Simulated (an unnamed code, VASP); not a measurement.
# Cross-check of EuS between VASP and the unnamed code, part 2 of 2

One calculation is typed for both programs; each brings its own data sets and cutoff. How far apart do they land?  The cell comes out of the VASP series on this material, whose earlier steps may have relaxed, scaled or displaced it; both programs get it as it stands.

VASP 6.6.1 and the unnamed code.

So far: Starting point; VASP: relaxation of cell and atoms, LDA.

## 3. The unnamed code: relaxation of cell and atoms, LDA

Level of this step: the unnamed code beside VASP: Kohn-Sham DFT, plane waves, LDA (unnamed code).

The unnamed code runs on its default PAW (the set named soft_2) files.

The same cell, functional (in two slightly different forms), mesh and smearing now go to the unnamed code, which takes its cutoff from its data sets.

File input.yaml:

```yaml
crystal:
  lattice:
    - [0.0, 2.8282859347, 2.8282859347]
    - [2.8282859347, 0.0, 2.8282859347]
    - [2.8282859347, 2.8282859347, 0.0]
  atoms:
    - { symbol: Eu, position: [0.0, 0.0, 0.0], spin: 7.0 }
    - { symbol: S, position: [0.5, 0.5, 0.5] }
hamiltonian:
  xc: lda
  pseudopotentials: { kind: paw }
magnetization:
  spin_polarized: true
kpoints:
  mp_grid: { grid: [6, 6, 6] }
scf:
  occupations: { method: gaussian, width: 0.03 }
relax:
  f_tol: 0.01
  max_steps: 60
  cell: { stress_tol: 0.05 }
output:
  forces: true
  stress: true
```

The run is started by

```
$ dft run input.yaml --threads 4 --pin off --max-ram 9216MiB --backend cpu --events-out ev --progress --plain --runs-dir out
```

Numbers of over 12 decimals in the logs are rounded to 6 here.

The log of the run:

```text
Engine: dft, x86_64-unknown-linux-gnu
Pseudopotentials: kind: paw
Pseudopotential: Eu, paw, valence charge 17, recommended cutoff 420 eV (normal), Eu.paw
Pseudopotential: S, paw, valence charge 6, recommended cutoff 420 eV (normal), S.paw
Functional definition: SPW92
  exchange = slater_x
  correlation = pw_c
Crystal: 2 atoms, lattice volume = 45.248 Å³
Basis set: ecut = 420 eV, 893 PW (Γ)
Bands: 19, of which v1, the nominal top of the filled ones, is band 12 counted from 1 (11 counted from 0)
Symmetry: 48 space group operations
Space group: Fm-3m (ITA 225), of the structure as read, at distance tolerance 3.6e-5 Å
Magnetic group: BNS 225.116 (UNI 1618), of the structure as read, at distance tolerance 3.6e-5 Å
k-points: 16 of 216
Non-local potential: Eu, projectors of the file, l = 0: 3, l = 1: 2, l = 2: 2, l = 3: 3
Non-local potential: S, projectors of the file, l = 0: 2, l = 1: 2, l = 2: 2
PAW form: soft (Blöchl's): semilocal exchange-correlation on the pseudo side does not see the compensation charge
PAW frozen core: Eu, regenerated for the run's functional, and the local potential with it (the file was generated under x = pbe(κ = 0.804, μ = 0.219515), c = pbe(β = 0.066725))
PAW frozen core: S, regenerated for the run's functional, and the local potential with it (the file was generated under x = pbe(κ = 0.804, μ = 0.219515), c = pbe(β = 0.066725))
PAW one-centre angular grid: Eu, 590 points (default); XC on 64 Gauss nodes
PAW one-centre angular grid: S, 110 points (default); XC on 64 Gauss nodes
Initial density: superposition of atomic densities (chi_scale 0.1, normalization cell)
Starting moments: Σ|m| = 7 μB on 1 of 2 sites
Initial wavefunctions: pseudopotential atomic-orbital guess
Functional: x = slater, c = lda
iter 1 solved again at ethr=2.65e-3 eV; its pass at ethr=3.10e-3 eV (dr2=6.10e-1 eV) is discarded
SCF iter   1: F=—  HF=-9439.355443 eV  |F-HF|=—  |Δ(HF+E_count)|=         —  Δρ=3.36e-2 (↑3.36e-2 ↓2.35e-2)  dr2=6.09e-1  dr2_m=2.54e-1  M=6.694 μB ∫|m|=6.789 μB  β_m=0.30  ethr=2.65e-3  ⟨swp⟩=1.0  Hψ=3829  notcnv=0
Mixer restart at iter 1: flushing history
preconditioner: auto → none  [insulator: Δε(μ)=0.083 eV  Ē_g=12.027 eV  σ=0.030 eV  W_gap=0.77  n_scr=14 (ndim 8)  ℏωp=25.3 eV  f_vac=0.000  D(μ)=2.92/eV (n_scr^D=26)  ε∞_Penn≈5.4]
SCF iter   2: F=—  HF=-9439.374299 eV  |F-HF|=—  |Δ(HF+E_count)|=   1.89e-2  Δρ=2.01e-2 (↑2.01e-2 ↓1.52e-2)  dr2=1.05e-1  dr2_m=1.11e-1  M=6.694 μB ∫|m|=6.797 μB  β_m=0.43  ethr=2.65e-3  ⟨swp⟩=2.3  Hψ=1075  notcnv=0
SCF iter   3: F=—  HF=-9439.572002 eV  |F-HF|=—  |Δ(HF+E_count)|=   1.98e-1  Δρ=1.07e-2 (↑1.07e-2 ↓6.23e-3)  dr2=1.80e-2  dr2_m=2.68e-2  M=6.720 μB ∫|m|=6.831 μB  β_m=0.70  ethr=4.55e-4  ⟨swp⟩=2.8  Hψ=1353  notcnv=0  defer=5
SCF iter   4: F=—  HF=-9439.760485 eV  |F-HF|=—  |Δ(HF+E_count)|=         —  Δρ=2.80e-3 (↑2.80e-3 ↓2.16e-3)  dr2=3.29e-3  dr2_m=1.40e-3  M=6.823 μB ∫|m|=6.922 μB  β_m=0.70  ethr=7.83e-5  ⟨swp⟩=3.8  Hψ=1672  notcnv=0  defer=11
Mixer restart at iter 4: flushing history
SCF iter   5: F=—  HF=-9439.773490 eV  |F-HF|=—  |Δ(HF+E_count)|=   1.30e-2  Δρ=5.52e-3 (↑5.52e-3 ↓1.16e-3)  dr2=1.21e-2  dr2_m=3.52e-3  M=6.882 μB ∫|m|=6.980 μB  β_m=0.79  ethr=1.43e-5  ⟨swp⟩=2.8  Hψ=1266  notcnv=0  defer=12  recentre
SCF iter   6: F=—  HF=-9439.786005 eV  |F-HF|=—  |Δ(HF+E_count)|=   1.25e-2  Δρ=2.57e-3 (↑2.57e-3 ↓1.01e-3)  dr2=1.46e-3  dr2_m=1.06e-3  M=6.894 μB ∫|m|=6.989 μB  β_m=0.92  ethr=1.43e-5  ⟨swp⟩=3.0  Hψ=1346  notcnv=0  defer=12
SCF iter   7: F=—  HF=-9439.804524 eV  |F-HF|=—  |Δ(HF+E_count)|=   1.85e-2  Δρ=2.65e-3 (↑2.65e-3 ↓7.55e-4)  dr2=3.25e-3  dr2_m=6.22e-4  M=6.917 μB ∫|m|=7.019 μB  β_m=0.69  ethr=6.35e-6  ⟨swp⟩=2.9  Hψ=1488  notcnv=0  defer=13
SCF iter   8: F=—  HF=-9439.806486 eV  |F-HF|=—  |Δ(HF+E_count)|=   1.96e-3  Δρ=5.70e-4 (↑5.70e-4 ↓5.40e-4)  dr2=4.43e-5  dr2_m=1.20e-4  M=6.917 μB ∫|m|=7.022 μB  β_m=0.84  ethr=6.35e-6  ⟨swp⟩=2.4  Hψ=1305  notcnv=0  defer=13
SCF iter   9: F=—  HF=-9439.806702 eV  |F-HF|=—  |Δ(HF+E_count)|=   2.16e-4  Δρ=3.06e-4 (↑3.06e-4 ↓4.90e-5)  dr2=2.80e-5  dr2_m=1.17e-5  M=6.917 μB ∫|m|=7.020 μB  β_m=0.92  ethr=1.93e-7  ⟨swp⟩=2.1  Hψ=1137  notcnv=0  defer=13
SCF iter  10: F=—  HF=-9439.806746 eV  |F-HF|=—  |Δ(HF+E_count)|=   4.40e-5  Δρ=9.21e-5 (↑9.21e-5 ↓2.10e-5)  dr2=2.54e-6  dr2_m=9.80e-7  M=6.917 μB ∫|m|=7.019 μB  β_m=0.96  ethr=1.22e-7  ⟨swp⟩=2.0  Hψ=1103  notcnv=0  defer=13
SCF iter  11: F=—  HF=-9439.806751 eV  |F-HF|=—  |Δ(HF+E_count)|=   4.84e-6  Δρ=2.49e-5 (↑2.49e-5 ↓8.54e-6)  dr2=1.99e-7  dr2_m=8.28e-8  M=6.917 μB ∫|m|=7.019 μB  β_m=0.92  ethr=1.10e-8  ⟨swp⟩=2.0  Hψ=976  notcnv=0  defer=13
SCF iter  12: F=—  HF=-9439.806751 eV  |F-HF|=—  |Δ(HF+E_count)|=   3.24e-7  Δρ=2.53e-6 (↑2.53e-6 ↓2.41e-6)  dr2=8.64e-10  dr2_m=2.36e-9  M=6.917 μB ∫|m|=7.019 μB  β_m=0.96  ethr=8.64e-10  ⟨swp⟩=2.0  Hψ=977  notcnv=0  defer=13
SCF iter  13: F=-9439.806751 eV  HF=-9439.806751 eV  |F-HF|=1.89e-10  |Δ(HF+E_count)|=   5.85e-9  Δρ=5.54e-7 (↑5.54e-7 ↓4.79e-7)  dr2=3.49e-11  dr2_m=9.77e-11  M=6.917 μB ∫|m|=7.019 μB  ethr=3.76e-12  ⟨swp⟩=1.1  Hψ=1731  notcnv=0
SCF 1 converged in 13 iterations: F = -9439.806751 eV  dr2 = 3.49e-11
  greatest PAW one-centre occupation: 1.000 electrons in one spin orbital (limit 2), on the Eu atom at site 0 (counted from 0), in its partial waves of l = 0
relax step   1: F+E_penalty+E_count = -9439.80675092 eV  Δ(F+E_penalty+E_count) = +0.000e0 eV  max|allowed force component| = 2.017e-30 eV/Å  Δτ_max = 0.0000 Å  P = +0.075 GPa  Ω = 45.248 Å³  (13 SCF iters, dr2 threshold 1.00e-7 eV, accepted)
[...]
relax step   2: F+E_penalty+E_count = -9439.80671917 eV  Δ(F+E_penalty+E_count) = +3.174e-5 eV  max|allowed force component| = 3.123e-31 eV/Å  Δτ_max = 0.0000 Å  P = -0.064 GPa  Ω = 45.337 Å³  energy of the carried Pulay correction = -3.477e-5 eV  (7 SCF iters, dr2 threshold 1.41e-8 eV, accepted)
[...]
relax step   3: F+E_penalty+E_count = -9439.80674336 eV  Δ(F+E_penalty+E_count) = -2.418e-5 eV  max|allowed force component| = 4.766e-30 eV/Å  Δτ_max = 0.0000 Å  P = -0.000 GPa  Ω = 45.296 Å³  energy of the carried Pulay correction = -1.877e-5 eV  (6 SCF iters, dr2 threshold 1.02e-8 eV, accepted)
[...]
relax step   4: F+E_penalty+E_count = -9439.80674336 eV  Δ(F+E_penalty+E_count) = -9.095e-12 eV  max|allowed force component| = 6.245e-30 eV/Å  Δτ_max = 0.0000 Å  P = +0.000 GPa  Ω = 45.296 Å³  stress off target by 5.86e-5 GPa  SCF on the basis re-selected at this cell (its energy is not comparable with the rows above)  (7 SCF iters)
basis re-selected at this cell: Δ(F+E_penalty+E_count) = -9.095e-12 eV, ΔP = +0.000 GPa vs the last step (what re-selecting the basis moved, of the pressure what is left beyond the Pulay correction that the steps carried, after the strain that the cell walked since its last selection, with what the two solves' SCF thresholds leave and, on support functions, any second-order correction that the steps lacked; it is no  [...]
SCF converged after 7 iterations
Magnetization: 6.9167 μB (14.9583 up, 8.0417 down)
Absolute magnetization: 7.0191 μB (∫|ρ↑−ρ↓|, with the PAW one-centre terms)
Spin contamination: 0.0110 ħ² per cell (⟨S²⟩ above its minimum at these occupations)
Per-site moments (μB) at R_I (Å): [(6.633133, 1.167080), (-0.040509, 1.167080)]
Free energy (F): -9439.806743 eV
Harris-Foulkes:  -9439.806743 eV  (|F-HF|=3.64e-12)
Internal energy: -9439.805737 eV  (E = F + TS)
E sigma→0 (E₀):  -9439.806240 eV
Entropy (-TS):   -0.001007 eV (-0.503 meV/atom)
Fermi energy:    11.954067 eV
--- Per-component energies (eV) ---
  E_band       = 29.770603
  E_kinetic    = 468.104950
  E_local      = -1984.737123  (includes V_loc(G=0)·N_el)
  E_nonlocal   = 499.308478
  E_hartree    = 784.771935
  E_xc         = -276.890639
  E_vxc        = -296.590804  (∫ρ·V_xc dr)
  E_paw        = -6752.855060  (= ΣΔE_a)
  E_vpaw       = -225.858688  (= ΣTr[D̂ρ^β])
  E_aug_tail   = 0.000001  (compensation charges beyond the density's cutoff)
  E_ewald      = -2178.796365
  E_core_change = 1.288086  (= ΣΔE_core)
  E_smearing   = -0.001007  (= −TS)
  E_closure    = 0.000000  (closes the sum)
  Σ components = -9439.806743   (vs F -9439.806743, Δ=0.00e0)
--- Forces (eV/Å), atoms counted from 1 ---
  atom   1  Eu    -0.00000000     0.00000000    -0.00000000
  atom   2  S      0.00000000    -0.00000000     0.00000000
  max |Σ_I F_I| component: 1.06e-29 eV/Å
--- Stress (GPa, compression-positive) ---
        0.000059      -0.000000      -0.000000
       -0.000000       0.000059       0.000000
       -0.000000      -0.000000       0.000059
  P = ⅓ Tr σ = 0.0001 GPa (0.001 kbar)
--- Relaxed structure (3 steps of the walk, 3 accepted, 1 SCFs on fresh bases) ---
  F+E_penalty+E_count = -9439.80674336 eV   max|allowed force component| = 6.245e-30 eV/Å   (the final SCF, on the basis selected at the relaxed cell)
  cell:  # Å, volume = 45.2960 Å³
    - [0, 2.829285, 2.829285]
    - [2.829285, 0, 2.829285]
    - [2.829285, 2.829285, 0]
  atoms:
    - { symbol: Eu, position: [0, 0, 0] }
    - { symbol: S, position: [0.500000, 0.500000, 0.500000] }
```

The job ended after 2.9 s (4 threads of Intel Xeon at 2.60GHz (Ice Lake), shared host; peak memory 0.41 GiB).

## 4. Side by side

Known differences besides the PAW data sets themselves: the two LDA forms differ slightly; both relaxations stop at a tolerance, which leaves soft axes loose, and VASP keeps its plane-wave basis; the cutoff is 420 eV in the unnamed code and 450 eV in VASP; the unnamed code makes its cores anew for this functional, VASP keeps those of its PBE data sets; the unnamed code adds a Pulay correction to the stress that steers its cell, VASP none; site moments are counted in spheres of each program's own size. Total energies have different zeros and are not compared.

Compared:

```
                                         quantity  unnamed  VASP  difference
                                      volume (Å³)   45.30  45.18     +0.26 %
edge a after relaxation, in the typed setting (Å)   4.001  3.998     +0.09 %
                                total moment (μB)    6.92   6.92        0.00
                               moment on Eu1 (μB)    6.63   6.54       +0.09
                                moment on S2 (μB)   -0.04  -0.06       +0.02
```

The walks stopped with 0.00 GPa left in the unnamed code and 0.02 GPa in VASP; each walk ends within a tolerance, so the volume difference is uncertain by about these residues over the bulk modulus, most in soft cells.

## 5. VASP: band structure, HSE06

The same path points are solved in both programs, so levels can be compared one by one. The cell compared in this pair holds 53.17 Å³, against 45.25 Å³ for the pair before.

File INCAR:

```
SYSTEM = EuS
PREC = Accurate
ENCUT = 400
EDIFF = 1E-06
NELM = 100
ISMEAR = 0
SIGMA = 0.03
LREAL = .FALSE.
ALGO = Normal
LHFCALC = .TRUE.
AEXX = 0.25
GGA = PE
HFSCREEN = 0.2
LASPH = .TRUE.
NBANDS = 18
ISPIN = 2
MAGMOM = 7 0
LMAXMIX = 6
PRECFOCK = Fast
LORBIT = 11
LWAVE = .FALSE.
LCHARG = .FALSE.
KPAR = 4
```

File POSCAR:

```
EuS
1.0
    0.0000000000      2.9845000000      2.9845000000
    2.9845000000      0.0000000000      2.9845000000
    2.9845000000      2.9845000000      0.0000000000
Eu S
1 1
Direct
    0.0000000000      0.0000000000      0.0000000000
    0.5000000000      0.5000000000      0.5000000000
```

File KPOINTS:

```
Automatic mesh
0
Gamma
4 4 4
0 0 0
```

File KPOINTS_OPT:

```
Line mode
10
Line-mode
Reciprocal
  0.00000000   0.00000000   0.00000000 GAMMA
  0.50000000   0.00000000   0.50000000 X

  0.50000000   0.00000000   0.50000000 X
  0.50000000   0.25000000   0.75000000 W

  0.50000000   0.25000000   0.75000000 W
  0.37500000   0.37500000   0.75000000 K

  0.37500000   0.37500000   0.75000000 K
  0.00000000   0.00000000   0.00000000 GAMMA

  0.00000000   0.00000000   0.00000000 GAMMA
  0.50000000   0.50000000   0.50000000 L

  0.50000000   0.50000000   0.50000000 L
  0.62500000   0.25000000   0.62500000 U

  0.62500000   0.25000000   0.62500000 U
  0.50000000   0.25000000   0.75000000 W

  0.50000000   0.25000000   0.75000000 W
  0.50000000   0.50000000   0.50000000 L

  0.50000000   0.50000000   0.50000000 L
  0.37500000   0.37500000   0.75000000 K

  0.62500000   0.25000000   0.62500000 U
  0.50000000   0.00000000   0.50000000 X
```

PAW data sets: Eu and S (PBE family, release 64).

The run is started by

```
$ mpirun -np 4 vasp_std
```

The log of the run:

```text
[banner, memory and clock lines left out]
running    4 mpi-ranks, on    1 nodes
[...]
LDA part: xc-table for (Slater+PW92), standard interpolation
 found WAVECAR, reading the header
 POSCAR, INCAR and KPOINTS ok, starting setup
[...]
reading WAVECAR
 the WAVECAR file was read successfully
 initial charge from wavefunction
 entering main loop
       N       E                     dE             d eps       ncg     rms          rms(c)
DAV:   1    -0.322262797568E+02   -0.32226E+02   -0.38526E+00   846   0.409E+01    0.522E+00
DAV:   2    -0.319961846824E+02    0.23010E+00   -0.96802E-01   902   0.315E+01    0.518E+00
DAV:   3    -0.320276828667E+02   -0.31498E-01   -0.38709E-01   930   0.131E+01    0.510E+00
DAV:   4    -0.320256049530E+02    0.20779E-02   -0.68004E-02  1006   0.487E+00    0.318E+00
[...]
DAV:   8    -0.320278539447E+02    0.14070E-04   -0.99672E-05  1046   0.137E-01    0.517E-01
DAV:   9    -0.320278656400E+02   -0.11695E-04   -0.18351E-05  1078   0.481E-02    0.318E-01
DAV:  10    -0.320278651598E+02    0.48016E-06   -0.63303E-06   992   0.280E-02
   1 F= -.32027865E+02 E0= -.32027865E+02  d E =-.106843E-37  mag=     6.9994
 Start KPOINTS_OPT (optional k-point list driver)
k-point batch [1-8\100]
       N       E                     dE             ncg
DAV:   1     0.133554190173E+03   -0.18828E+04      712
DAV:   2    -0.102583544580E+04   -0.11594E+04      728
DAV:   3    -0.124844221420E+04   -0.22261E+03      910
DAV:   4    -0.127007305146E+04   -0.21631E+02     1040
[...]
DAV:  12    -0.127176066825E+04   -0.10672E-04      792
DAV:  13    -0.127176067017E+04   -0.19254E-05      776
DAV:  14    -0.127176067043E+04   -0.26033E-06      648
[...]
k-point batch [97-100\100]
       N       E                     dE             ncg
DAV:   1     0.280320867922E+04   -0.26351E+04      344
DAV:   2     0.227423937718E+04   -0.52897E+03      374
DAV:   3     0.217017006573E+04   -0.10407E+03      442
DAV:   4     0.215389819927E+04   -0.16272E+02      540
[...]
DAV:  12     0.215187355002E+04   -0.74567E-05      344
DAV:  13     0.215187354816E+04   -0.18634E-05      320
DAV:  14     0.215187354785E+04   -0.30553E-06      296
```

Parts of OUTCAR (step 5):

```text
 POSITION                                       TOTAL-FORCE (eV/Angst)
 -----------------------------------------------------------------------------------
      0.00000      0.00000      0.00000        -0.000000     -0.000000     -0.000000
      2.98450      2.98450      2.98450         0.000000      0.000000      0.000000
 -----------------------------------------------------------------------------------
    total drift:                                0.000001      0.000015     -0.000015

  FREE ENERGIE OF THE ION-ELECTRON SYSTEM (eV)
  ---------------------------------------------------
  free  energy   TOTEN  =       -32.0278651598 eV

  energy  without entropy=      -32.0278651598  energy(sigma->0) =      -32.02786516

 magnetization (x)
# of ion       s       p       d       f       tot
--------------------------------------------------
    1       -0.014  -0.107   0.039   6.801   6.719
    2       -0.006  -0.051   0.000   0.000  -0.057
--------------------------------------------------
tot         -0.020  -0.158   0.039   6.801   6.661

[... 3 further parts left out ...]
[key lines of the parts left out:]
E-fermi :   3.5327
```

## 6. The unnamed code: band structure, HSE06

The same cell, functional, mesh and smearing now go to the unnamed code, which takes its cutoff from its data sets.

File input.yaml:

```yaml
crystal:
  lattice:
    - [0.0, 2.9845, 2.9845]
    - [2.9845, 0.0, 2.9845]
    - [2.9845, 2.9845, 0.0]
  atoms:
    - { symbol: Eu, position: [0.0, 0.0, 0.0], spin: 7.0 }
    - { symbol: S, position: [0.5, 0.5, 0.5] }
hamiltonian:
  xc: { exchange: pbe, correlation: pbe, exx: { coeff: 0.25, omega: 0.2 } }
  pseudopotentials: { kind: paw }
magnetization:
  spin_polarized: true
kpoints:
  mp_grid: { grid: [4, 4, 4] }
  band_path:
    path:
      - [0.0, 0.0, 0.0]
      - [0.5, 0.0, 0.5]
      - [0.5, 0.22222, 0.72222]
      - [0.40278, 0.34722, 0.75]
      - [0.125, 0.125, 0.25]
      - [0.27778, 0.27778, 0.27778]
      - [0.55556, 0.38889, 0.55556]
      - [0.58333, 0.25, 0.66667]
      - [0.5, 0.30556, 0.69444]
      - [0.48611, 0.48611, 0.52778]
      - [0.625, 0.25, 0.625]
      - [0.5, 0.0, 0.5]
    npoints: 1
scf:
  occupations: { method: gaussian, width: 0.03 }
  n_extra_bands: 12
output:
  forces: true
  stress: true
  eigenvalues: true
  write_density: true
  write_potential: true
  elf: true
  volumetric_format: npy
```

The run is started by

```
$ dft run input.yaml --threads 4 --pin off --max-ram 9216MiB --backend cpu --events-out ev --progress --plain --runs-dir out
```

The log of the run:

```text
[...]
k-point 0 ↑: bands = [... 8 lower, 8.4362, 8.5884, 8.5884, 8.5884, 9.1053, 9.1053, 9.1053, 11.6459, ... 8 higher]
  k-point 1 ↑: bands = [... 8 lower, 8.4561, 8.5194, 8.5194, 8.5896, 8.6799, 8.7104, 8.7104, 12.2588, ... 8 higher]
  k-point 2 ↑: bands = [... 8 lower, 8.4514, 8.4610, 8.4610, 8.5562, 8.5562, 8.5846, 8.5908, 13.6606, ... 8 higher]
  k-point 7 ↓: bands = [... 8 lower, 13.1065, 13.1065, 15.2843, 16.0046, 17.3268, 18.5673, 18.5673, 19.0521, ... 8 higher]
[key lines of the parts left out:]
Magnetization: 7.0000 μB (15.0000 up, 8.0000 down)
Free energy (F): -9675.968739 eV
Fermi energy:    9.484944 eV
P = ⅓ Tr σ = 0.2282 GPa (2.282 kbar)
```

Run time: 38 s. Hardware: 4 threads; peak memory 0.78 GiB.

## 7. Differences

What differs besides the data sets and the points named for the pairs above, as far as they apply: exact exchange at q = 0 is treated differently, which shows on coarse meshes; VASP keeps PBE cores, the unnamed code makes them for the functional; the cutoff is 420 eV in the unnamed code and 400 eV in VASP; VASP takes a coarser grid for exact exchange (PRECFOCK = Fast). Total energies have different zeros and are not compared.

Compared:

```
          quantity  unnamed  VASP  difference
 total moment (μB)    7.00   7.00        0.00
moment on Eu1 (μB)    6.89   6.72       +0.17
 moment on S2 (μB)   -0.06  -0.06        0.00
```

## 8. What came out

- difference in volume (relaxation of cell and atoms, LDA): 0.26 %
- difference in moment on Eu1 (band structure, HSE06): 0.17 μB

What this shows: The difference in volume is 0.26 % (relaxation of cell and atoms, LDA), within the 1.2 % picked in this series as the mark of a large difference, as far as the stopping tolerances let one tell. How closely two codes agree says nothing of how well the functional describes the real material.

[Lines on the potential files, build, host, timing and source positions are cut from VASP's logs without a mark.]

[Logs are printed without paths, hosts, clocks, repeated set-up lines and the standing remarks that a program may print on its own settings, such as how far it seeks lower states.]

[Hosts, paths, dates, database ids (printed as entryN), source tags and the programs' standing remarks are cut or masked in the printed files.]
